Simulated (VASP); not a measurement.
Write the native input for VASP 6.6.1 that does the following.

```yaml
Task: single point
Functional: r2SCAN
Potentials_or_basis: VASP PAW PBE potentials, release 64 (Cu, S)
Cutoff: 520 eV
k_mesh: 14 × 14 × 14
Occupations: gaussian, width 0.1 eV
Spin: no spin polarisation
Dipole_correction: no
Further_INCAR_settings: ALGO = Normal; EDIFF = 1e-07; NBANDS = 16
```

The system is CuS.

```
CELL_PARAMETERS angstrom
0.00000 2.45323 2.45323
2.45323 0.00000 2.45323
2.45323 2.45323 0.00000
ATOMIC_POSITIONS crystal
Cu 0.00000 0.00000 0.00000
S 0.50000 0.50000 0.50000
```

The input as run:

POSCAR

```
CuS
1.0
    0.0000000000      2.4532312081      2.4532312081
    2.4532312081      0.0000000000      2.4532312081
    2.4532312081      2.4532312081      0.0000000000
Cu S
1 1
Direct
    0.0000000000      0.0000000000      0.0000000000
    0.5000000000      0.5000000000      0.5000000000
```

INCAR.step1

```
  ALGO = Normal
  EDIFF = 1E-4
  ENCUT = 520
  GGA = PE
  ISMEAR = 0
  LASPH = T
  LCHARG = F
  LREAL = F
  LWAVE = T
  NBANDS = 16
  NELM = 100
  PREC = Accurate
  SIGMA = 0.1
```

INCAR.step2

```
  ALGO = Normal
  EDIFF = 1E-7
  ENCUT = 520
  ISIF = 2
  ISMEAR = 0
  ISTART = 1
  LASPH = T
  LCHARG = F
  LMIXTAU = T
  LREAL = F
  LWAVE = F
  METAGGA = R2SCAN
  NBANDS = 16
  NELM = 100
  PREC = Accurate
  SIGMA = 0.1
```

KPOINTS

```
k-points
0
Gamma
  14 14 14
```

Potentials or basis: VASP PAW PBE potentials, release 64 (Cu, S).

Command:

```sh
$ cat potpaw_PBE.64/Cu/POTCAR potpaw_PBE.64/S/POTCAR > POTCAR
$ cp INCAR.step1 INCAR
$ mpirun -np 1 vasp_std > vasp.out
$ cp INCAR.step2 INCAR
$ mpirun -np 1 vasp_std > vasp.out
```

Results of the run:

```
Pressure               : -3.1 GPa
Band gap on the k mesh : zero (an odd number of electrons rules out a gap without spin polarisation)
```

Caveat: the cell stands under tension; the PAW data sets were made with another functional, which shifts forces and pressure a little.

Wall time 120 s on 1 thread of Intel(R) Xeon(R) 6975P-C (Granite Rapids), on a shared host, peak memory 0.19 GiB.
